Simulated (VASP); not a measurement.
# GdBi (Fm-3m) in VASP: a series of runs

The runs below take GdBi through single point, with LDA.

All numbers are computed with VASP 6.6.1; they aren't measurements. Logs are shortened: lines on timing, memory, paths and dates and some standing lists are left out, and cuts for length are marked.

### 1 The cell of the first run

Symmetry: Fm-3m, No. 225, cubic system. Conventional cell: a = 6.388 Å, b = 6.388 Å, c = 6.388 Å, α = 90.00°, β = 90.00°, γ = 90.00°. Gd (site symmetry m-3m) has 6 Bi at 3.19 Å within 4.2 Å. Within 4.2 Å of Bi (site symmetry m-3m) lie 6 Gd at 3.19 Å.

### 2 Single point, LDA, collinear spin, ferromagnetic start

File INCAR:

```
PREC     = Accurate       # precision mode
ENCUT    = 520            # plane-wave cutoff, eV
EDIFF    = 1E-7           # SCF threshold, eV
ISMEAR   = 0              # smearing method
SIGMA    = 0.3            # smearing width, eV
LREAL    = False          # projectors in reciprocal space
LASPH    = True           # aspherical terms in the spheres
NELM     = 150            # most SCF steps
ALGO     = Normal         # electronic algorithm
ISIF     = 2              # what is computed and relaxed
LWAVE    = False          # write WAVECAR
LCHARG   = False          # write CHGCAR
ISPIN    = 2              # spin polarisation
MAGMOM   = 8.4 8.4 0 0    # initial moments
LORBIT   = 11             # projections on sites
LMAXMIX  = 6              # l up to which the mixer works
GGA      = CA             # functional
NBANDS   = 45             # bands
```

File KPOINTS:

```
regular mesh
0
Gamma
  5 5 5
```

File POSCAR:

```
GdBi
1.0
    0.0000000000      3.1941490000      3.1941490000
    3.1941490000      0.0000000000      3.1941490000
    6.3882970000      6.3882970000      0.0000000000
Gd Bi
2 2
Direct
    0.0000000000      0.0000000000      0.0000000000
    0.0000000000      0.0000000000      0.5000000000
    0.5000000000      0.5000000000      0.2500000000
    0.5000000000      0.5000000000      0.7500000000
```

Potentials or basis: VASP PAW PBE potentials, release 64 (Gd, Bi_d).

Command:

```
$ cat potpaw_PBE.64/Gd/POTCAR potpaw_PBE.64/Bi_d/POTCAR > POTCAR
$ mpirun -np 1 vasp_std > vasp.out
```

OUTCAR:

```text
PREC = Accurate
   ENCUT = 520
   EDIFF = 1E-7
   ISMEAR = 0
   LREAL = False
   LASPH = True
   NELM = 150
   ISIF = 2
   ISPIN = 2
   LORBIT = 11
   GGA = CA

 ion  position               nearest neighbor table
   1  0.000  0.000  0.000-   3 3.19   4 3.19   3 3.19   4 3.19   4 3.19   3 3.19
   2  0.000  0.000  0.500-   3 3.19   4 3.19   3 3.19   4 3.19   3 3.19   4 3.19
   3  0.500  0.500  0.250-   1 3.19   2 3.19   1 3.19   2 3.19   1 3.19   2 3.19
   4  0.500  0.500  0.750-   1 3.19   2 3.19   1 3.19   2 3.19   2 3.19   1 3.19

  LATTYP: Found a trigonal (rhomboedric) cell.
 ALAT       =     7.8240339877
 COS(alpha) =     0.8333332812

  Lattice vectors:

 A1 = (   3.1941480000,   6.3882970000,  -3.1941490000)
 A2 = (   6.3882970000,   3.1941480000,  -3.1941490000)
 A3 = (   3.1941480000,   3.1941480000,  -6.3882980000)

Analysis of symmetry for initial positions (statically):
=====================================================================
 Subroutine PRICEL returns following result:

  LATTYP: Found a face centered cubic cell.
 ALAT       =     6.3882980000
[... 12 lines left out ...]
 Subroutine GETGRP returns: Found 12 space group operations
 (whereof 12 operations were pure point group operations)
 out of a pool of 12 trial point group operations.

The static configuration has the point symmetry D_3d.

Analysis of symmetry for dynamics (positions and initial velocities):
=====================================================================
 Subroutine PRICEL returns following result:

  LATTYP: Found a face centered cubic cell.
 ALAT       =     6.3882980000
[... 12 lines left out ...]
 Subroutine GETGRP returns: Found 12 space group operations
 (whereof 12 operations were pure point group operations)
 out of a pool of 12 trial point group operations.

The dynamic configuration has the point symmetry D_3d.

Analysis of structural, dynamic, and magnetic symmetry:
=====================================================================
 Subroutine PRICEL returns following result:

  LATTYP: Found a face centered cubic cell.
 ALAT       =     6.3882980000
[... 12 lines left out ...]
 Subroutine GETGRP returns: Found 12 space group operations
 (whereof 12 operations were pure point group operations)
 out of a pool of 12 trial point group operations.

The overall configuration has the point symmetry D_3d.

 Subroutine INISYM returns: Found 12 space group operations
 (whereof 12 operations are pure point group operations),
 and found     2 'primitive' translations

----------------------------------------------------------------------------------------

[... 117 lines left out ...]
 spin polarized calculation
 Gauss-broadening in eV      SIGMA  =   0.30
  energy-cutoff  :      520.00
  volume of cell :      130.35
 maximum number of plane-waves:      3579
 NGX is ok and might be reduce to    36
   NGX = 17   NGY = 17   NGZ = 33

 number of electron      66.0000010 magnetization      13.8238671

 Free energy of the ion-electron system (eV)
  ---------------------------------------------------
  ext. energy  EPLUGINS =         0.00000000
  ---------------------------------------------------
  free energy    TOTEN  =       -36.44975342 eV

  energy without entropy =      -36.35034540  energy(sigma->0) =      -36.40004941

 E-fermi :   4.4174     XC(G=0): -10.1782

 val. band max:        4.3759249563   @ k =   0.0000   0.0000   0.0000
 cond. band min:       4.6342910401   @ k =   0.4000   0.4000   0.0000
 fundamental gap:      0.2583660839
 Fermi energy:         4.4173661080

 spin component 1

 k-point     1 :       0.0000    0.0000    0.0000
  band No.  band energies     occupation
      1     -40.2775      1.00000
      2     -40.2744      1.00000
      3     -18.0072      1.00000
      4     -18.0072      1.00000
      5     -17.9691      1.00000
      6     -17.8488      1.00000
[... 901 lines left out ...]
     44       7.2792      0.00000
     45       7.3132      0.00000
 Fermi energy:         4.4173661080

 spin component 2

 k-point     1 :       0.0000    0.0000    0.0000
  band No.  band energies     occupation
      1     -37.4628      1.00000
      2     -37.4584      1.00000
      3     -17.2914      1.00000
      4     -17.2914      1.00000
      5     -17.2020      1.00000
      6     -17.2020      1.00000
[... 901 lines left out ...]
     44       8.0173      0.00000
     45       8.0721      0.00000

------------------------ aborting loop because EDIFF is reached ----------------------------------------

  FORCE on cell =-STRESS in cart. coord.  units (eV):
  Direction    XX          YY          ZZ          XY          YZ          ZX
  --------------------------------------------------------------------------------------
  -------------------------------------------------------------------------------------
  Total       -2.8016566     -2.8016566     -2.8016571     -0.0136174      0.0136176      0.0136176
  in kB      -34.4349974    -34.4349974    -34.4350029     -0.1673707      0.1673734      0.1673734
  external PRESSURE =     -34.4349992 kB  Pullay stress =       0.0000000 kB

 VOLUME and BASIS-vectors are now :
 -----------------------------------------------------------------------------
  energy-cutoff  :      520.00
  volume of cell :      130.35
      direct lattice vectors                 reciprocal lattice vectors
     0.000000000  3.194149000  3.194149000    -0.156536217  0.156536217  0.156536217
     3.194149000  0.000000000  3.194149000     0.156536217 -0.156536217  0.156536217
     6.388297000  6.388297000  0.000000000     0.078268121  0.078268121 -0.078268121

 POSITION                                       TOTAL-FORCE (eV/Angst)
 -----------------------------------------------------------------------------------
      0.00000      0.00000      0.00000        -0.000000     -0.000000     -0.000000
      3.19415      3.19415      0.00000        -0.000000     -0.000000     -0.000000
      3.19415      3.19415      3.19415        -0.000000     -0.000000      0.000000
      6.38830      6.38830      3.19415         0.000000      0.000000      0.000000
 -----------------------------------------------------------------------------------
    total drift:                                0.000000      0.000000      0.000000

  FREE ENERGIE OF THE ION-ELECTRON SYSTEM (eV)
  ---------------------------------------------------
  free  energy   TOTEN  =       -36.4497534216 eV

  energy  without entropy=      -36.3503454049  energy(sigma->0) =      -36.40004941

 total charge

# of ion       s       p       d       f       tot
--------------------------------------------------
    1        2.022   5.567   0.485   7.088  15.162
    2        2.022   5.567   0.485   7.088  15.162
    3        1.432   1.735   9.886   0.000  13.053
    4        1.432   1.735   9.886   0.000  13.053
--------------------------------------------------
tot          6.906  14.605  20.743  14.175  56.429

 magnetization (x)

# of ion       s       p       d       f       tot
--------------------------------------------------
    1       -0.002  -0.060   0.074   6.709   6.721
    2       -0.002  -0.060   0.074   6.709   6.721
    3       -0.004  -0.038   0.003   0.000  -0.039
    4       -0.004  -0.038   0.003   0.000  -0.039
--------------------------------------------------
tot         -0.013  -0.195   0.155  13.417  13.364
```

OSZICAR:

```text
N       E                     dE             d eps       ncg     rms          rms(c)
DAV:   1     0.635751081445E+03    0.63575E+03   -0.26319E+04  5145   0.691E+03
DAV:   2     0.134598133001E+03   -0.50115E+03   -0.45209E+03  4976   0.726E+02
[... 50 lines left out ...]
DAV:  53    -0.364497549312E+02    0.30618E-06   -0.12499E-05  6064   0.241E-02    0.805E-02
DAV:  54    -0.364497542055E+02    0.72573E-06   -0.71549E-07  4403   0.163E-02    0.560E-02
DAV:  55    -0.364497538444E+02    0.36110E-06   -0.71784E-07  4344   0.108E-02    0.392E-02
DAV:  56    -0.364497536734E+02    0.17101E-06   -0.18982E-06  4915   0.286E-02    0.333E-02
DAV:  57    -0.364497534789E+02    0.19448E-06   -0.36859E-07  3675   0.133E-02    0.283E-02
DAV:  58    -0.364497534216E+02    0.57276E-07   -0.25586E-07  2985   0.484E-03
   1 F= -.36449753E+02 E0= -.36400049E+02  d E =-.994080E-01  mag=    13.8241
```

Run time: 12 min. Hardware: 1 thread of Intel Xeon 6975P-C (Granite Rapids), shared host; peak memory 0.35 GiB.

Results:

* Free energy: -36.4498 eV
* Pressure: -3.4 GPa
* Net moment: 13.82 μB per cell
* Site moments: Gd +6.72; Bi -0.04 μB
* Valence electrons inside the program's atomic spheres: Gd 15.16; Bi 13.05

Caveat: the cell stands under tension; so wide a smearing shifts energies and pressures; the PAW data sets were made with another functional, which shifts forces and pressure a little; spin-orbit coupling is left out, which moves the levels of the heavy elements; semilocal functionals describe open f shells poorly, which spoils levels, moments and volumes. The state reached can hang on the start; a lower one may exist.

### 3 Single point, LDA, collinear spin, antiferromagnetic start

File INCAR:

```
  PREC = Accurate
  ENCUT = 520
  EDIFF = 1E-6
  ISMEAR = 0
  SIGMA = 0.3
  LREAL = F
  LASPH = T
  NELM = 150
  ALGO = Normal
  ISIF = 2
  LWAVE = F
  LCHARG = T
  ISPIN = 2
  MAGMOM = 8.4 -8.4 0 0
  LORBIT = 11
  LMAXMIX = 6
  GGA = CA
  LELF = T
  LVHAR = T
  NBANDS = 45
```

File KPOINTS:

```
Automatic mesh
0
Gamma
  5 5 5
```

POSCAR is that of step 2.

Potentials or basis: VASP PAW PBE potentials, release 64 (Gd, Bi_d).

Command:

```
$ cat potpaw_PBE.64/Gd/POTCAR potpaw_PBE.64/Bi_d/POTCAR > POTCAR
$ mpirun -np 1 vasp_std > vasp.out
```

It took 13 min on 1 thread of Intel Xeon 6975P-C (Granite Rapids), shared host; peak memory 0.35 GiB.

It converged, with:

```
Free energy                                           : -36.4550 eV
Pressure                                              : -3.5 GPa
Band gap on the k mesh                                : zero (filled and empty bands overlap)
Net moment                                            : 0.00 μB per cell
Site moments                                          : Gd +6.73, -6.73; Bi +0.00 μB
Valence electrons inside the program's atomic spheres : Gd 15.16; Bi 13.05
```

Levels at points of the mesh, in eV from the Fermi level:
Spin up:
| k point | band 31 | band 32 | band 33 | band 34 | band 35 | band 36 |
| --- | --- | --- | --- | --- | --- | --- |
| (0.00, 0.00, 0.00) | 0.17 | 0.19 | 0.19 | 0.48 | 0.54 | 0.54 |
Spin down:
| k point | band 29 | band 30 | band 31 | band 32 | band 33 | band 34 | band 35 | band 36 | band 37 | band 38 |
| --- | --- | --- | --- | --- | --- | --- | --- | --- | --- | --- |
| (0.00, 0.00, 0.00) | -1.49 | -1.49 | 0.17 | 0.19 | 0.19 | 0.48 | 0.54 | 0.54 | 0.58 | 1.39 |

Caveat: the cell stands under tension; so wide a smearing shifts energies and pressures; the antiferromagnetic order is the one typed at the start, and another may lie lower; the PAW data sets were made with another functional, which shifts forces and pressure a little; spin-orbit coupling is left out, which moves the levels of the heavy elements; semilocal functionals describe open f shells poorly, which spoils levels, moments and volumes.

The gap in the log of VASP goes by the Fermi energy; the results here count the filled bands.